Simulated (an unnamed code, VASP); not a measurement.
## Cross-check of ZrSe2 between VASP and the unnamed code

One calculation is typed for both programs; each brings its own data sets and cutoff. How far apart do they land?

Main program and level: unnamed code; plane waves, with VASP 6.6.1 beside it; band structure at PBE0.

**1. The structure**

It takes space group P-3m1 (No. 164, trigonal). Conventional cell: a = 3.766 Å, b = 3.766 Å, c = 6.150 Å, α = 90.00°, β = 90.00°, γ = 120.00°. Zr has 6 Se at 2.64 Å nearest. Nearest to Se lie 3 Zr at 2.64 Å. Farther neighbours and most contacts between anions are not listed.

**2. The unnamed code: band structure, PBE0**

The unnamed code runs on its default PAW (the set named soft_2) files.

The same path points are solved in both programs, so levels can be compared one by one.

Contents of input.yaml:

```yaml
crystal:
  lattice:
    - [3.7660001426, 0.0, 0.0]
    - [-1.8830000713, 3.2614517942, 0.0]
    - [0.0, 0.0, 6.15]
  atoms:
    - { symbol: Zr, position: [0.0, 0.0, 0.0] }
    - { symbol: Se, position: [0.3333333333, 0.6666666667, 0.24411759] }
    - { symbol: Se, position: [0.6666666667, 0.3333333333, 0.75588241] }
hamiltonian:
  xc: pbe0
  pseudopotentials: { kind: paw }
kpoints:
  mp_grid: { grid: [5, 5, 3] }
  band_path:
    path:
      - [0.0, 0.0, 0.0]
      - [0.44444, 0.0, 0.0]
      - [0.38889, 0.22222, 0.0]
      - [0.18519, 0.18519, 0.0]
      - [0.03704, 0.03704, 0.0]
      - [0.0, 0.0, 0.11111]
      - [0.0, 0.0, 0.5]
      - [0.44444, 0.0, 0.5]
      - [0.5, 0.0, 0.5]
      - [0.38889, 0.22222, 0.5]
      - [0.18519, 0.18519, 0.5]
      - [0.5, 0.0, 0.38889]
      - [0.33333, 0.33333, 0.0]
      - [0.33333, 0.33333, 0.5]
    npoints: 1
scf:
  occupations: { method: gaussian, width: 0.03 }
  n_extra_bands: 7
output:
  forces: true
  stress: true
  eigenvalues: true
```

On the command line:

```bash
$ dft run input.yaml --threads 4 --pin off --max-ram 9216MiB --backend cpu --events-out ev --progress --plain --runs-dir out
```

Numbers of over 12 decimals in the logs are rounded to 6 here.

What it wrote:

```text
Warning: output.stress: scf.convergence.dr2_threshold = 1e-7 eV (the SCF's general default) is looser than the 3e-10 eV advised for a printed stress (1e-10 eV for each atom of the cell: 3). What an SCF threshold leaves in a stress goes as its square root, and in the free energy as the threshold itself, and one threshold admits the most on a small cell: [figures from the program's tests cut] Set scf.convergence.dr2_threshold to 3e-10 eV or tighter. The threshold is an SCF's pass mark: one that does not reach it within its budget of iterations ends unconverged, or closes short of it on a stop that the run arms, and scf.convergence.dr2_threshold's page says what that costs each kind of run
Warning: output.stress: scf.exx.energy_threshold = 1e-6 eV is looser than the 3e-8 eV advised for a stress under a hybrid functional (1e-8 eV for each atom of the cell: 3). Every SCF of the exchange loop can meet its threshold on dr2 while the loop round them stops early: no threshold on dr2 bounds what that leaves in the stress. Set scf.exx.energy_threshold to 3e-8 eV or tighter. The threshold is the loop's pass mark: a loop that does not reach it within its budget of cycles ends unconverged, and scf.exx.energy_threshold's page has the law
scf.n_extra_bands = 7 over 22 filled bands (N_el = 44.0): the run solves 29 bands
Engine: dft, aarch64-unknown-linux-gnu
Pseudopotentials: kind: paw
Pseudopotential: Zr, paw, valence charge 12, recommended cutoff 420 eV (normal), Zr.paw
Pseudopotential: Se, paw, valence charge 16, recommended cutoff 420 eV (normal), Se.paw
Functional definition: PBE0
  parameter a = 0.25
  parameter kappa = 0.804
  parameter beta = 0.066725
  exchange = (1 - a)*pbe_x(kappa = kappa, mu = beta*pi^2/3) + a*exact_x
  correlation = pbe_c(beta = beta)
Crystal: 3 atoms, lattice volume = 75.538 Å³
Basis set: ecut = 420 eV, 1473 PW (Γ), exchange–correlation on 54×54×90 points (8 copies of the dense FFT grid, shifted against one another)
Bands: 29, of which v1, the nominal top of the filled ones, is band 22 counted from 1 (21 counted from 0)
Symmetry: 12 space group operations
Space group: P-3m1 (ITA 164), of the structure as read, at distance tolerance 4.2e-5 Å
k-points: 12 of 75
Non-local potential: Zr, projectors of the file, l = 0: 3, l = 1: 2, l = 2: 2, l = 3: 2
Non-local potential: Se, projectors of the file, l = 0: 2, l = 1: 2, l = 2: 3, l = 3: 1
PAW form: soft (Blöchl's): semilocal exchange-correlation on the pseudo side does not see the compensation charge
PAW frozen core: Zr, regenerated for the run's functional, and the local potential with it (the file was generated under x = pbe(κ = 0.804, μ = 0.219515), c = pbe(β = 0.066725))
PAW frozen core: Se, regenerated for the run's functional, and the local potential with it (the file was generated under x = pbe(κ = 0.804, μ = 0.219515), c = pbe(β = 0.066725))
PAW one-centre angular grid: Zr, 590 points (default); XC on 64 Gauss nodes
PAW one-centre angular grid: Se, 590 points (default); XC on 64 Gauss nodes
Initial density: superposition of atomic densities (neutral atoms: chi_scale 0, normalization atom), corrected by the library's trained network
Initial wavefunctions: pseudopotential atomic-orbital guess
Functional: x = pbe(κ = 0.804, μ = 0.219515), c = pbe(β = 0.066725), warm-up for x = 0.75 pbe(κ = 0.804, μ = 0.219515) + 0.25 exact, c = pbe(β = 0.066725)
SCF iter   1: F=—  HF=-15125.910122 eV  |F-HF|=—  |Δ(HF+E_count)|=         —  Δρ=1.70e-3  dr2=3.06e-3  ethr=1.77e-3  ⟨swp⟩=7.2  Hψ=1352  notcnv=0
preconditioner: auto → none  [insulator: Δε(μ)=0.553 eV  Ē_g=9.259 eV  σ=0.030 eV  W_gap=1.00  n_scr=22 (ndim 8)  ℏωp=17.1 eV  f_vac=0.075  D(μ)=0.00/eV (n_scr^D=0)]
SCF iter   2: F=—  HF=-15125.910474 eV  |F-HF|=—  |Δ(HF+E_count)|=   3.52e-4  Δρ=8.70e-4  dr2=1.17e-3  ethr=6.96e-6  ⟨swp⟩=4.0  Hψ=1003  notcnv=0
SCF iter   3: F=—  HF=-15125.910472 eV  |F-HF|=—  |Δ(HF+E_count)|=   1.42e-6  Δρ=5.06e-4  dr2=5.57e-4  ethr=2.66e-6  ⟨swp⟩=3.1  Hψ=774  notcnv=0
SCF iter   4: F=—  HF=-15125.910450 eV  |F-HF|=—  |Δ(HF+E_count)|=   2.25e-5  Δρ=2.70e-4  dr2=9.43e-5  ethr=1.27e-6  ⟨swp⟩=2.4  Hψ=625  notcnv=0
iter 5 solved again at ethr=6.73e-9 eV; its pass at ethr=2.14e-7 eV (dr2=2.96e-6 eV) is discarded
SCF iter   5: F=-15125.910489 eV  HF=-15125.910487 eV  |F-HF|=2.40e-6  |Δ(HF+E_count)|=   3.69e-5  Δρ=6.50e-5  dr2=2.96e-6  ethr=6.73e-9  ⟨swp⟩=3.4  Hψ=1347  notcnv=0
SCF 1 stopped early in 5 iterations: F = -15125.910489 eV  dr2 = 2.96e-6
  greatest PAW one-centre occupation: 1.000 electrons in one spin orbital (limit 2), on the Se atom at site 2 (counted from 0), in its partial waves of l = 2
Initial density: handed on by an earlier stage of this run
Initial wavefunctions: those handed on with the density
Functional: x = 0.75 pbe(κ = 0.804, μ = 0.219515) + 0.25 exact, c = pbe(β = 0.066725)
Frozen-core exchange: fock
SCF iter   1: F=—  HF=-15131.184846 eV  |F-HF|=—  |Δ(HF+E_count)|=         —  Δρ=8.87e-3  dr2=1.94e-1  ethr=6.72e-8  ⟨swp⟩=10.9  Hψ=2000  notcnv=0
preconditioner: auto → none  [insulator: Δε(μ)=2.074 eV  Ē_g=11.557 eV  σ=0.030 eV  W_gap=1.00  n_scr=22 (ndim 8)  ℏωp=17.1 eV  f_vac=0.077  D(μ)=0.00/eV (n_scr^D=0)]
[...]
SCF iter   5: F=—  HF=-15131.148481 eV  |F-HF|=—  |Δ(HF+E_count)|=   9.10e-9  Δρ=1.38e-6  dr2=7.10e-9  ethr=6.45e-11  ⟨swp⟩=3.1  Hψ=701  notcnv=0  defer=1
SCF iter   6: F=—  HF=-15131.148481 eV  |F-HF|=—  |Δ(HF+E_count)|=   1.10e-8  Δρ=1.69e-6  dr2=6.69e-9  ethr=8.00e-12  ⟨swp⟩=4.2  Hψ=950  notcnv=0  defer=1
SCF iter   7: F=-15131.148481 eV  HF=-15131.148481 eV  |F-HF|=7.86e-10  |Δ(HF+E_count)|=   1.16e-9  Δρ=7.38e-7  dr2=8.71e-10  ethr=8.00e-12  ⟨swp⟩=3.4  Hψ=686  notcnv=0  defer=2
SCF 3 converged in 7 iterations: F = -15131.148481 eV  dr2 = 8.71e-10
  Residual-converged pass: ⟨swp⟩=3.0  Hψ=810  notcnv=0  max |occ|·‖R‖ = 5.0e-7 eV (tolerance 5.1e-7 eV)  dr2=8.46e-10  dr2_onsite=1.27e-10  max |Δocc| = 0.0e0
hybrid outer 2: dexx = +4.180e-6 eV, tail = 8.04e-8 eV, Δε = 1.92e-3 eV (about 7.96e-5 eV left of the loop's levels), ΔF = 1.32e-2 eV/Å (tail 2.35e-3)
Frozen-core exchange: fock
SCF iter   1: F=—  HF=-15131.148481 eV  |F-HF|=—  |Δ(HF+E_count)|=         —  Δρ=1.52e-6  dr2=8.28e-10  ethr=9.14e-10  ⟨swp⟩=6.5  Hψ=793  notcnv=0
SCF iter   2: F=-15131.148481 eV  HF=-15131.148481 eV  |F-HF|=4.13e-10  |Δ(HF+E_count)|=   1.76e-9  Δρ=1.13e-6  dr2=6.50e-10  ethr=1.76e-12  ⟨swp⟩=4.2  Hψ=1091  notcnv=0  defer=1
SCF 4 converged in 2 iterations: F = -15131.148481 eV  dr2 = 6.50e-10
  Residual-converged pass: ⟨swp⟩=2.8  Hψ=625  notcnv=0  max |occ|·‖R‖ = 4.9e-7 eV (tolerance 5.1e-7 eV)  dr2=6.50e-10  dr2_onsite=3.43e-11  max |Δocc| = 0.0e0
hybrid outer 3: dexx = +1.167e-9 eV, tail = 1.41e-9 eV, Δε = 7.32e-5 eV (about 1.99e-5 eV left of the loop's levels), ΔF = 1.28e-4 eV/Å (tail 3.31e-4)
The result ahead of the solve for the band table, with the exchange loop's own table, told since no file at a place of the run's own has it by now; the run can take it back:
hybrid SCF converged: 3 outer / 16 inner (+5 warm-up), last move |dexx| = 1.17e-9 eV, tail = 1.41e-9 eV
Stability not checked: this state was not tested for a lower state beside it, because the functional holds exact exchange (a hybrid, or Hartree-Fock), whose exchange loop this test does not read (fock_operator; see scf.lower_state_search)
Free energy (F): -15131.148481 eV
Frozen-core exchange: fock
Harris-Foulkes:  -15131.148481 eV  (|F-HF|=4.13e-10)
Internal energy: -15131.148481 eV  (E = F + TS)
E sigma→0 (E₀):  -15131.148481 eV
Fermi energy:    9.157180 eV
--- Per-component energies (eV) ---
  E_band       = -1023.620934
  E_kinetic    = 571.477088
  E_local      = -5921.045904  (includes V_loc(G=0)·N_el)
  E_nonlocal   = -1116.855713
  E_hartree    = 2803.786359
  E_xc         = -287.111953
  E_vxc        = -301.368810  (∫ρ·V_xc dr)
  E_exx        = -186.571199  (= α·E_x^exact, valence–valence)
  E_paw        = -6674.839041  (= ΣΔE_a)
  E_vpaw       = 509.743347  (= ΣTr[D̂ρ^β])
  E_aug_tail   = -0.001164  (compensation charges beyond the density's cutoff)
  E_ewald      = -4317.413832
  E_core_change = -2.573121  (= ΣΔE_core)
  E_smearing   = -0.000000  (= −TS)
  E_closure    = 0.000000  (closes the sum)
  Σ components = -15131.148481   (vs F -15131.148481, Δ=-1.82e-12)
--- Forces (eV/Å), atoms counted from 1 ---
  atom   1  Zr     0.00000000     0.00000000    -0.00000000
  atom   2  Se     0.00000000    -0.00000000     0.74525115
  atom   3  Se    -0.00000000     0.00000000    -0.74525115
  max |Σ_I F_I| component: 4.63e-18 eV/Å
--- Stress (GPa, compression-positive) ---
        4.432017      -0.000000       0.000000
        0.000000       4.432017       0.000000
        0.000000       0.000000       5.901557
  P = ⅓ Tr σ = 4.9219 GPa (49.219 kbar)
--- Band table (eV; the first three rows and the last of 12) ---
  k-point 0: bands = [... 18 lower, 4.9089, 8.1920, 8.1920, 8.2216, 10.6991, 10.6991, 11.4963, 14.4408]
  k-point 1: bands = [... 18 lower, 4.9414, 6.6128, 8.0698, 8.0698, 10.6778, 10.6778, 11.8905, 14.7664]
  k-point 2: bands = [... 18 lower, 5.1240, 5.8167, 7.2075, 7.9640, 10.6773, 11.7616, 12.0431, 13.8875]
  k-point 11: bands = [... 18 lower, 5.0475, 5.3684, 5.7844, 6.4348, 11.0384, 12.3872, 12.4987, 14.1320]
NSCF: frozen V_eff on 14 k-points
hybrid SCF converged: 3 outer / 16 inner (+5 warm-up), last move |dexx| = 1.17e-9 eV, tail = 1.41e-9 eV
Stability not checked: this state was not tested for a lower state beside it, because the functional holds exact exchange (a hybrid, or Hartree-Fock), whose exchange loop this test does not read (fock_operator; see scf.lower_state_search)
Free energy (F): -15131.148481 eV
Frozen-core exchange: fock
Harris-Foulkes:  -15131.148481 eV  (|F-HF|=4.13e-10)
Internal energy: -15131.148481 eV  (E = F + TS)
E sigma→0 (E₀):  -15131.148481 eV
Fermi energy:    9.157180 eV
--- Per-component energies (eV) ---
  E_band       = -1023.620934
  E_kinetic    = 571.477088
  E_local      = -5921.045904  (includes V_loc(G=0)·N_el)
  E_nonlocal   = -1116.855713
  E_hartree    = 2803.786359
  E_xc         = -287.111953
  E_vxc        = -301.368810  (∫ρ·V_xc dr)
  E_exx        = -186.571199  (= α·E_x^exact, valence–valence)
  E_paw        = -6674.839041  (= ΣΔE_a)
  E_vpaw       = 509.743347  (= ΣTr[D̂ρ^β])
  E_aug_tail   = -0.001164  (compensation charges beyond the density's cutoff)
  E_ewald      = -4317.413832
  E_core_change = -2.573121  (= ΣΔE_core)
  E_smearing   = -0.000000  (= −TS)
  E_closure    = 0.000000  (closes the sum)
  Σ components = -15131.148481   (vs F -15131.148481, Δ=-1.82e-12)
--- Forces (eV/Å), atoms counted from 1 ---
  atom   1  Zr     0.00000000     0.00000000    -0.00000000
  atom   2  Se     0.00000000    -0.00000000     0.74525115
  atom   3  Se    -0.00000000     0.00000000    -0.74525115
  max |Σ_I F_I| component: 4.63e-18 eV/Å
--- Stress (GPa, compression-positive) ---
        4.432017      -0.000000       0.000000
        0.000000       4.432017       0.000000
        0.000000       0.000000       5.901557
  P = ⅓ Tr σ = 4.9219 GPa (49.219 kbar)
--- Band table (eV; the first three rows and the last of 12) ---
  k-point 0: bands = [... 18 lower, 4.9089, 8.1920, 8.1920, 8.2216, 10.6991, 10.6991, 11.4963, 14.4408, ... 3 higher]
  k-point 1: bands = [... 18 lower, 4.9414, 6.6128, 8.0698, 8.0698, 10.6778, 10.6778, 11.8905, 14.7664, ... 3 higher]
  k-point 2: bands = [... 18 lower, 5.1240, 5.8167, 7.2075, 7.9640, 10.6773, 11.7616, 12.0431, 13.8875, ... 3 higher]
  k-point 11: bands = [... 18 lower, 5.0475, 5.3684, 5.7844, 6.4348, 11.0384, 12.3872, 12.4987, 14.1320, ... 3 higher]
```

Wall time 2.9 min (4 threads of Arm Neoverse N1, shared host); peak memory 1.3 GiB.

In the SCF lines HF is the Harris–Foulkes energy and dr2 the Hartree energy of the density residual, in eV; the loop may stop once dr2 is under the threshold and the program's other checks hold. Hψ counts applications of the Hamiltonian.

(Part 1 of 2 ends here.)

[Lines on the potential files, build, host, timing and source positions are cut from VASP's logs without a mark.]

[Logs are printed without paths, hosts, clocks, repeated set-up lines and the standing remarks that a program may print on its own settings, such as how far it seeks lower states.]

[Hosts, paths, dates, database ids (printed as entryN), source tags and the programs' standing remarks are cut or masked in the printed files.]
